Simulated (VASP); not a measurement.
# TiFe, energy at fixed spin moment: which settings are enough?

TiFe, Pm-3m (no. 221), 2 atoms in the cell. LDA, fixed spin moment; PAW potentials Fe, Ti_sv (LDA set). VASP 6.6.1.

Wanted: energies at fixed moments within 2 meV/atom; moment left free within 0.06 muB per cell.

Volume against the source cell: 1.

POSCAR:
```
TiFe
1.0
    2.9760000000      0.0000000000      0.0000000000
    0.0000000000      2.9760000000      0.0000000000
    0.0000000000      0.0000000000      2.9760000000
Fe Ti
1 1
Direct
    0.0000000000      0.0000000000      0.0000000000
    0.5000000000      0.5000000000      0.5000000000
```

The series start from Electronic algorithm: Normal; Cutoff (eV): 430; k-point spacing (1/Å): 0.22; Smearing: MP 0.1. Each series keeps the choices made before it, and each single choice may use up half of a tolerance. Times cover all steps of a run.

## Cutoff (eV)

| Cutoff (eV) | Energies at fixed moments, largest deviation (meV/atom) | Moment left free (muB per cell) | Time (s) |
|---|---|---|---|
| 300 | 0.2 | 0.000 | 71 |
| 360 | 0.5 | 0.000 | 75 |
| 430 | 0.0 | 0.000 | 98 |
| 520 | 0.0 | 0.000 | 90 |
| 600 (reference) | 0.0 | 0.000 | 94 |

## k-point spacing (1/Å)

| k-point spacing (1/Å) | Energies at fixed moments, largest deviation (meV/atom) | Moment left free (muB per cell) | Time (s) |
|---|---|---|---|
| 0.4 | 23.6 | 0.078 | 32 |
| 0.3 | 6.7 | 0.014 | 50 |
| 0.22 | 1.8 | 0.000 | 71 |
| 0.16 | 0.7 | 0.000 | 131 |
| 0.12 (reference) | 0.0 | 0.000 | 230 |

## Smearing

| Smearing | Energies at fixed moments, largest deviation (meV/atom) | Moment left free (muB per cell) | Time (s) |
|---|---|---|---|
| MP 0.2 | 1.3 | 0.000 | 131 |
| MP 0.1 | 0.8 | 0.000 | 131 |
| MP 0.05 | 0.8 | 0.000 | 131 |
| tetrahedron (reference) | 0.0 | 0.000 | 150 |

## Question

The rows run from the loosest to the tightest. For each series: choose the loosest value from which every tighter one stays within half of the tolerance.

## Answer

- Cutoff (eV): 300
- k-point spacing (1/Å): 0.16
- Smearing: MP 0.1

## All choices together

| Input | Energies at fixed moments, largest deviation (meV/atom) | Moment left free (muB per cell) | Time (s) |
|---|---|---|---|
| default cutoff, precision and threshold on a coarse mesh (naive) | 44.5 | 0.001 | 9.4 |
| chosen settings | 1.0 | 0.000 | 131 |
| reference settings throughout | 0.0 | 0.000 | 337 |

The tolerance is met.

Values of the reference run: Energies at fixed moments: 0, 110.2, 295.7, 538.4, 826.7, 1172 meV/atom, against the smallest moment.

## The input

INCAR.step1:
```
SYSTEM = TiFe
PREC = Accurate ; ENCUT = 300
EDIFF = 1E-7 ; NELM = 200
ALGO = Normal ; ISMEAR = 1
SIGMA = 0.1 ; LREAL = .False.
LASPH = .True. ; LMAXMIX = 4
LORBIT = 11 ; LWAVE = .False.
LCHARG = .False. ; GGA = CA
VOSKOWN = 1 ; ISPIN = 2
ISIF = 2 ; NUPDOWN = 0.0
MAGMOM = 0 0
```

INCAR.step2, as INCAR.step1 but for:
```
- NUPDOWN = 0.0
- MAGMOM = 0 0
+ NUPDOWN = 0.86
+ MAGMOM = 0.43 0.43
```

INCAR.step3 to INCAR.step6 change the same tags again: MAGMOM = 0.86 0.86, 1.29 1.29, 1.72 1.72, 2.15 2.15; NUPDOWN = 1.72, 2.58, 3.44, 4.3.

INCAR.step7, as INCAR.step6 but for:
```
- NUPDOWN = 4.3
```

KPOINTS:
```
Automatic mesh
0
Gamma
  14 14 14
  0 0 0
```

Commands (each step's output is kept before the next begins):
```
cat potpaw_LDA.64/Fe/POTCAR potpaw_LDA.64/Ti_sv/POTCAR > POTCAR
cp INCAR.step1 INCAR
mpirun -np 4 vasp_std > vasp.out
rm WAVECAR CHG
cp INCAR.step2 INCAR
mpirun -np 4 vasp_std > vasp.out
rm WAVECAR CHG
cp INCAR.step3 INCAR
mpirun -np 4 vasp_std > vasp.out
rm WAVECAR CHG
cp INCAR.step4 INCAR
mpirun -np 4 vasp_std > vasp.out
rm WAVECAR CHG
cp INCAR.step5 INCAR
mpirun -np 4 vasp_std > vasp.out
rm WAVECAR CHG
cp INCAR.step6 INCAR
mpirun -np 4 vasp_std > vasp.out
rm WAVECAR CHG
cp INCAR.step7 INCAR
mpirun -np 4 vasp_std > vasp.out
```

Limits: Only the total moment is fixed, so points can lie on different arrangements of the site moments.

The chosen input took VASP 6.6.1 131 s on 4 cores (Intel Xeon Platinum 8259CL @ 2.50GHz (Skylake/Cascade Lake)), a shared host.

## An input that fails: moment fixed beyond the electrons at hand

It ran out of time.

Changes against the starting input:
```
(step 2)
- NELM = 200
- NUPDOWN = 0.86
+ NELM = 50
+ NUPDOWN = 30
```
